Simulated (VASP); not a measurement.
# PrS2 (Fd-3m) in VASP: single point with PBE+U

Aim: the single point of PrS2 with PBE+U.

Program: VASP 6.6.1. These are calculated values, not measurements. Logs are shortened: lines on timing, memory, paths and dates and some standing lists are left out, and cuts for length are marked.

## Step 1: The structure

Symmetry: Fd-3m, No. 227, cubic system. The conventional cell has a = 8.076 Å, b = 8.076 Å, c = 8.076 Å, α = 90.00°, β = 90.00°, γ = 90.00°. Around S (site symmetry -3m) lie 6 S at 2.86 Å. Pr (site symmetry -43m) is surrounded by 12 S at 3.35 Å and 4 Pr at 3.50 Å.

## Step 2: Single point, PBE+U, collinear spin, typed start

Contents of INCAR:

```
SYSTEM = PrS2
ALGO     = Fast           ! electronic algorithm
EDIFF    = 1E-6           ! SCF threshold, eV
ENCUT    = 520            ! plane-wave cutoff, eV
GGA      = PE             ! functional
ISIF     = 2              ! what is computed and relaxed
ISMEAR   = 0              ! smearing method
ISPIN    = 2              ! spin polarisation
LASPH    = .True.         ! aspherical terms in the spheres
LCHARG   = .True.         ! write CHGCAR
LDAU     = .True.         ! DFT+U
LDAUJ    = 0 0          
LDAUL    = -1 3           ! shell
LDAUPRINT= 1            
LDAUTYPE = 2            
LDAUU    = 0 5.3          ! U, eV
LELF     = .True.         ! ELF
LMAXMIX  = 6              ! l up to which the mixer works
LORBIT   = 11             ! projections on sites
LREAL    = .False.        ! projectors in reciprocal space
LVHAR    = .True.       
LWAVE    = .False.        ! write WAVECAR
MAGMOM   = 0 0 0 0 2 -2   ! initial moments
NBANDS   = 38             ! bands
NELM     = 150            ! most SCF steps
PREC     = Accurate       ! precision mode
SIGMA    = 0.01           ! smearing width, eV
```

Contents of KPOINTS:

```
k-points
0
Gamma
  4 4 4
  0 0 0
```

Contents of POSCAR:

```
PrS2
1.0
    0.0000000000      4.0380000000      4.0380000000
    4.0380000000      0.0000000000      4.0380000000
    4.0380000000      4.0380000000      0.0000000000
S Pr
4 2
Direct
    0.1250000000      0.1250000000      0.1250000000
    0.6250000000      0.1250000000      0.1250000000
    0.1250000000      0.1250000000      0.6250000000
    0.1250000000      0.6250000000      0.1250000000
    0.5000000000      0.5000000000      0.5000000000
    0.7500000000      0.7500000000      0.7500000000
```

Potentials or basis: VASP PAW PBE potentials, release 64 (S, Pr).

Started as:

```sh
cat potpaw_PBE.64/S/POTCAR potpaw_PBE.64/Pr/POTCAR > POTCAR
mpirun -np 1 vasp_std > vasp.out
```

OUTCAR:

```text
SYSTEM = PrS2
   EDIFF = 1E-6
   ENCUT = 520
   GGA = PE
   ISIF = 2
   ISMEAR = 0
   ISPIN = 2
   LASPH = .True.
   LORBIT = 11
   LREAL = .False.
   NELM = 150
   PREC = Accurate

 ion  position               nearest neighbor table
   1  0.125  0.125  0.125-
   2  0.625  0.125  0.125-
   3  0.125  0.125  0.625-
   4  0.125  0.625  0.125-
   5  0.500  0.500  0.500-   6 3.50   6 3.50   6 3.50   6 3.50
   6  0.750  0.750  0.750-   5 3.50   5 3.50   5 3.50   5 3.50

  LATTYP: Found a face centered cubic cell.
 ALAT       =     8.0760000000

  Lattice vectors:

 A1 = (   0.0000000000,   4.0380000000,   4.0380000000)
 A2 = (   4.0380000000,   0.0000000000,   4.0380000000)
 A3 = (   4.0380000000,   4.0380000000,   0.0000000000)

Analysis of symmetry for initial positions (statically):
=====================================================================
 Subroutine PRICEL returns:
 Original cell was already a primitive cell.

 Routine SETGRP: Setting up the symmetry group for a
 face centered cubic supercell.

 Subroutine GETGRP returns: Found 48 space group operations
 (whereof 24 operations were pure point group operations)
 out of a pool of 48 trial point group operations.

The static configuration has the point symmetry T_d .
 The point group associated with its full space group is O_h .

Analysis of symmetry for dynamics (positions and initial velocities):
=====================================================================
 Subroutine PRICEL returns:
 Original cell was already a primitive cell.

 Routine SETGRP: Setting up the symmetry group for a
 face centered cubic supercell.

 Subroutine GETGRP returns: Found 48 space group operations
 (whereof 24 operations were pure point group operations)
 out of a pool of 48 trial point group operations.

The dynamic configuration has the point symmetry T_d .
 The point group associated with its full space group is O_h .

Analysis of structural, dynamic, and magnetic symmetry:
=====================================================================
 Subroutine PRICEL returns:
 Original cell was already a primitive cell.

 Routine SETGRP: Setting up the symmetry group for a
 face centered cubic supercell.

 Subroutine GETGRP returns: Found 48 space group operations
 (whereof 24 operations were pure point group operations)
 out of a pool of 48 trial point group operations.

The overall configuration has the point symmetry T_d .
 The point group associated with its full space group is O_h .

 Subroutine INISYM returns: Found 48 space group operations
 (whereof 24 operations are pure point group operations),
 and found     1 'primitive' translations

----------------------------------------------------------------------------------------

                                     Primitive cell

  volume of cell :     131.6828

  direct lattice vectors                    reciprocal lattice vectors
     0.000000000  4.038000000  4.038000000    -0.123823675  0.123823675  0.123823675
     4.038000000  0.000000000  4.038000000     0.123823675 -0.123823675  0.123823675
     4.038000000  4.038000000  0.000000000     0.123823675  0.123823675 -0.123823675

  length of vectors
     5.710594365  5.710594365  5.710594365     0.214468896  0.214468896  0.214468896

  position of ions in fractional coordinates (direct lattice)
     0.125000000  0.125000000  0.125000000
     0.625000000  0.125000000  0.125000000
     0.125000000  0.125000000  0.625000000
     0.125000000  0.625000000  0.125000000
     0.500000000  0.500000000  0.500000000
     0.750000000  0.750000000  0.750000000

[... 151 lines left out ...]
 onsite density matrix

spin component  1

  0.0017 -0.0000 -0.0001 -0.0000 -0.0000  0.0000  0.0000
 -0.0000  0.0007  0.0000 -0.0000  0.0000  0.0000 -0.0000
 -0.0001  0.0000  0.0017  0.0000 -0.0000 -0.0000  0.0000
 -0.0000 -0.0000  0.0000  0.0017 -0.0000 -0.0000  0.0000
 -0.0000  0.0000 -0.0000 -0.0000  0.0017  0.0000  0.0001
  0.0000  0.0000 -0.0000 -0.0000  0.0000  0.0018 -0.0000
  0.0000 -0.0000  0.0000  0.0000  0.0001 -0.0000  0.0017

spin component  2

  0.3477 -0.0000 -0.4464  0.0000 -0.0000 -0.0000 -0.0000
 -0.0000  0.0007  0.0000 -0.0000  0.0000 -0.0000 -0.0000
 -0.4464  0.0000  0.5782  0.0000 -0.0000  0.0000 -0.0000
  0.0000 -0.0000  0.0000  0.0020  0.0000 -0.0000  0.0000
 -0.0000  0.0000 -0.0000  0.0000  0.5782 -0.0000  0.4464
 -0.0000 -0.0000  0.0000 -0.0000 -0.0000  0.9240 -0.0000
 -0.0000 -0.0000 -0.0000  0.0000  0.4464 -0.0000  0.3477

 occupancies and eigenvectors

  o =  0.0007  v = -0.0000 -1.0000 -0.0000  0.0000  0.0000  0.0000 -0.0000  0.0000  0.0000  0.0000  0.0000  0.0000  0.0000  0.0000      0.0000  0.0000  0.0000  0.0000  0.0000  0.0000  0.0000  0.0000  0.0000  0.0000  0.0000  0.0000  0.0000  0.0000
  o =  0.0007  v =  0.0000  0.0000  0.0000  0.0000  0.0000  0.0000  0.0000 -0.0000 -1.0000 -0.0000  0.0000  0.0000  0.0000 -0.0000      0.0000  0.0000  0.0000  0.0000  0.0000  0.0000  0.0000  0.0000  0.0000  0.0000  0.0000  0.0000  0.0000  0.0000
  o =  0.0017  v =  0.0001  0.0000  0.0001  1.0000  0.0012  0.0000 -0.0015  0.0000  0.0000  0.0000  0.0000  0.0000  0.0000  0.0000      0.0000  0.0000  0.0000  0.0000  0.0000  0.0000  0.0000  0.0000  0.0000  0.0000  0.0000  0.0000  0.0000  0.0000
  o =  0.0017  v = -0.0008 -0.0000 -0.0006  0.0019 -0.6124  0.0000  0.7906  0.0000  0.0000  0.0000  0.0000  0.0000  0.0000  0.0000      0.0000  0.0000  0.0000  0.0000  0.0000  0.0000  0.0000  0.0000  0.0000  0.0000  0.0000  0.0000  0.0000  0.0000
  o =  0.0017  v =  0.7906 -0.0000  0.6124 -0.0002 -0.0006  0.0000  0.0008  0.0000  0.0000  0.0000  0.0000  0.0000  0.0000  0.0000      0.0000  0.0000  0.0000  0.0000  0.0000  0.0000  0.0000  0.0000  0.0000  0.0000  0.0000  0.0000  0.0000  0.0000
  o =  0.0018  v = -0.6124 -0.0000  0.7906  0.0000 -0.0002  0.0005 -0.0002  0.0000  0.0000  0.0000  0.0000  0.0000  0.0000  0.0000      0.0000  0.0000  0.0000  0.0000  0.0000  0.0000  0.0000  0.0000  0.0000  0.0000  0.0000  0.0000  0.0000  0.0000
  o =  0.0018  v = -0.0002 -0.0000  0.0002  0.0000  0.7906  0.0001  0.6124  0.0000  0.0000  0.0000  0.0000  0.0000  0.0000  0.0000      0.0000  0.0000  0.0000  0.0000  0.0000  0.0000  0.0000  0.0000  0.0000  0.0000  0.0000  0.0000  0.0000  0.0000
  o =  0.0018  v =  0.0003  0.0000 -0.0004 -0.0000 -0.0001  1.0000 -0.0001  0.0000  0.0000  0.0000  0.0000  0.0000  0.0000  0.0000      0.0000  0.0000  0.0000  0.0000  0.0000  0.0000  0.0000  0.0000  0.0000  0.0000  0.0000  0.0000  0.0000  0.0000
  o =  0.0020  v =  0.0000  0.0000  0.0000  0.0000  0.0000  0.0000  0.0000 -0.0007 -0.0000 -0.0005 -0.9686  0.1522  0.0000 -0.1965      0.0000  0.0000  0.0000  0.0000  0.0000  0.0000  0.0000  0.0000  0.0000  0.0000  0.0000  0.0000  0.0000  0.0000
  o =  0.0020  v =  0.0000  0.0000  0.0000  0.0000  0.0000  0.0000  0.0000 -0.0038 -0.0000 -0.0030 -0.2486 -0.5931 -0.0000  0.7657      0.0000  0.0000  0.0000  0.0000  0.0000  0.0000  0.0000  0.0000  0.0000  0.0000  0.0000  0.0000  0.0000  0.0000
  o =  0.0020  v =  0.0000  0.0000  0.0000  0.0000  0.0000  0.0000  0.0000 -0.7906  0.0000 -0.6124  0.0020  0.0027 -0.0000 -0.0035      0.0000  0.0000  0.0000  0.0000  0.0000  0.0000  0.0000  0.0000  0.0000  0.0000  0.0000  0.0000  0.0000  0.0000
  o =  0.9240  v =  0.0000  0.0000  0.0000  0.0000  0.0000  0.0000  0.0000 -0.0000 -0.0000  0.0000 -0.0000 -0.0645 -0.9967 -0.0499      0.0000  0.0000  0.0000  0.0000  0.0000  0.0000  0.0000  0.0000  0.0000  0.0000  0.0000  0.0000  0.0000  0.0000
  o =  0.9240  v =  0.0000  0.0000  0.0000  0.0000  0.0000  0.0000  0.0000  0.0000 -0.0000  0.0000  0.0000  0.7879 -0.0815  0.6103      0.0000  0.0000  0.0000  0.0000  0.0000  0.0000  0.0000  0.0000  0.0000  0.0000  0.0000  0.0000  0.0000  0.0000
  o =  0.9240  v =  0.0000  0.0000  0.0000  0.0000  0.0000  0.0000  0.0000  0.6124 -0.0000 -0.7906 -0.0000 -0.0000 -0.0000  0.0000      0.0000  0.0000  0.0000  0.0000  0.0000  0.0000  0.0000  0.0000  0.0000  0.0000  0.0000  0.0000  0.0000  0.0000

 number of electron      49.9999977 magnetization       0.0000000

 Free energy of the ion-electron system (eV)
  ---------------------------------------------------
  ext. energy  EPLUGINS =         0.00000000
  ---------------------------------------------------
  free energy    TOTEN  =       -27.57994720 eV

  energy without entropy =      -27.57862217  energy(sigma->0) =      -27.57928469

 E-fermi :   7.2992     XC(G=0): -10.3668

 val. band max:        7.2070963501   @ k =   0.2500   0.2500   0.0000
 cond. band min:       7.3059978618   @ k =   0.5000   0.2500   0.0000
 fundamental gap:      0.0989015117
 Fermi energy:         7.2991571691

 spin component 1

 k-point     1 :       0.0000    0.0000    0.0000
  band No.  band energies     occupation
      1     -27.9005      1.00000
      2     -26.5987      1.00000
      3     -10.4114      1.00000
      4     -10.4114      1.00000
      5     -10.4113      1.00000
      6      -9.3273      1.00000
[... 309 lines left out ...]
     36      12.5156      0.00000
     37      12.6098      0.00000
 Fermi energy:         7.2991571691

 spin component 2

 k-point     1 :       0.0000    0.0000    0.0000
  band No.  band energies     occupation
      1     -27.9005      1.00000
      2     -26.5987      1.00000
      3     -10.4114      1.00000
      4     -10.4114      1.00000
      5     -10.4113      1.00000
      6      -9.3273      1.00000
[... 309 lines left out ...]
     36      12.4934      0.00000
     37      12.5510      0.00000
 [bands above 37 left out]

------------------------ aborting loop because EDIFF is reached ----------------------------------------

  FORCE on cell =-STRESS in cart. coord.  units (eV):
  Direction    XX          YY          ZZ          XY          YZ          ZX
  --------------------------------------------------------------------------------------
  -------------------------------------------------------------------------------------
  Total        0.4318732      0.4318732      0.4318732      0.0000000      0.0000000      0.0000000
  in kB        5.2545789      5.2545789      5.2545789      0.0000000      0.0000000      0.0000000
  external PRESSURE =       5.2545789 kB  Pullay stress =       0.0000000 kB

 VOLUME and BASIS-vectors are now :
 -----------------------------------------------------------------------------
  energy-cutoff  :      520.00
  volume of cell :      131.68
      direct lattice vectors                 reciprocal lattice vectors
     0.000000000  4.038000000  4.038000000    -0.123823675  0.123823675  0.123823675
     4.038000000  0.000000000  4.038000000     0.123823675 -0.123823675  0.123823675
     4.038000000  4.038000000  0.000000000     0.123823675  0.123823675 -0.123823675

 POSITION                                       TOTAL-FORCE (eV/Angst)
 -----------------------------------------------------------------------------------
      1.00950      1.00950      1.00950         0.000000     -0.000000     -0.000000
      1.00950      3.02850      3.02850         0.000000     -0.000000      0.000000
      3.02850      3.02850      1.00950         0.000000     -0.000000     -0.000000
      3.02850      1.00950      3.02850         0.000000     -0.000000      0.000000
      4.03800      4.03800      4.03800         0.000000     -0.000000      0.000000
      6.05700      6.05700      6.05700        -0.000000      0.000000     -0.000000
 -----------------------------------------------------------------------------------
    total drift:                               -0.000000     -0.000000      0.000000

  FREE ENERGIE OF THE ION-ELECTRON SYSTEM (eV)
  ---------------------------------------------------
  free  energy   TOTEN  =       -27.5799472033 eV

  energy  without entropy=      -27.5786221686  energy(sigma->0) =      -27.57928469

 total charge

# of ion       s       p       d       f       tot
--------------------------------------------------
    1        1.398   2.205   0.000   0.000   3.603
    2        1.398   2.205   0.000   0.000   3.603
    3        1.398   2.205   0.000   0.000   3.603
    4        1.398   2.205   0.000   0.000   3.603
    5        1.962   5.360   0.248   2.781  10.350
    6        1.962   5.360   0.248   2.781  10.350
--------------------------------------------------
tot          9.517  19.541   0.495   5.561  35.114

 magnetization (x)

# of ion       s       p       d       f       tot
--------------------------------------------------
    1        0.000   0.000   0.000   0.000   0.000
    2        0.000   0.000   0.000   0.000   0.000
    3        0.000   0.000   0.000   0.000   0.000
    4        0.000   0.000   0.000   0.000   0.000
    5       -0.020  -0.049   0.019   2.759   2.709
    6        0.020   0.049  -0.019  -2.759  -2.709
--------------------------------------------------
tot          0.000   0.000  -0.000   0.000  -0.000
```

Wall time 5.1 min (1 thread of AMD EPYC 9R45 (Zen 5), shared host); peak memory 0.32 GiB.

What came out:

```
Free energy                                           : -27.5799 eV
Pressure                                              : 0.5 GPa
Band gap on the k mesh                                : none (metal or under the smearing width)
Net moment                                            : 0.00 μB per cell
Site moments                                          : S +0.00; Pr +2.71, -2.71 μB
Valence electrons inside the program's atomic spheres : S 3.60; Pr 10.35
```

Levels at points of the mesh, in eV from the Fermi level:
Spin up:
```tsv
k point	band 23	band 24	band 25	band 26	band 27	band 28
(0.00, 0.00, 0.00)	0.26	0.26	0.49	1.30	1.30	1.30
(0.50, 0.00, 0.00)	-0.34	-0.34	0.07	0.16	0.84	0.84
(0.50, 0.50, 0.00)	-0.37	-0.37	-0.15	0.78	0.78	0.95
```
Spin down:
```tsv
k point	band 22	band 23	band 24	band 25	band 26	band 27	band 28	band 29
(0.00, 0.00, 0.00)	0.26	0.26	0.26	0.49	1.30	1.30	1.30	1.50
(0.50, 0.00, 0.00)	-0.49	-0.34	-0.34	0.07	0.16	0.84	0.84	2.04
(0.50, 0.50, 0.00)	-2.84	-0.37	-0.37	-0.15	0.78	0.79	0.95	0.95
```

Eigenvalues of the final occupation matrices:
```csv
site,spin,trace,eigenvalues
site 5 f,1,2.78,0.00 0.00 0.00 0.00 0.92 0.92 0.92
site 5 f,2,0.01,0.00 0.00 0.00 0.00 0.00 0.00 0.00
site 6 f,1,0.01,0.00 0.00 0.00 0.00 0.00 0.00 0.00
site 6 f,2,2.78,0.00 0.00 0.00 0.00 0.92 0.92 0.92
```

Caveat: the magnetic or orbital state may not be the lowest; spin-orbit coupling is left out, which moves the levels of the heavy elements. The state reached can hang on the start; a lower one may exist.
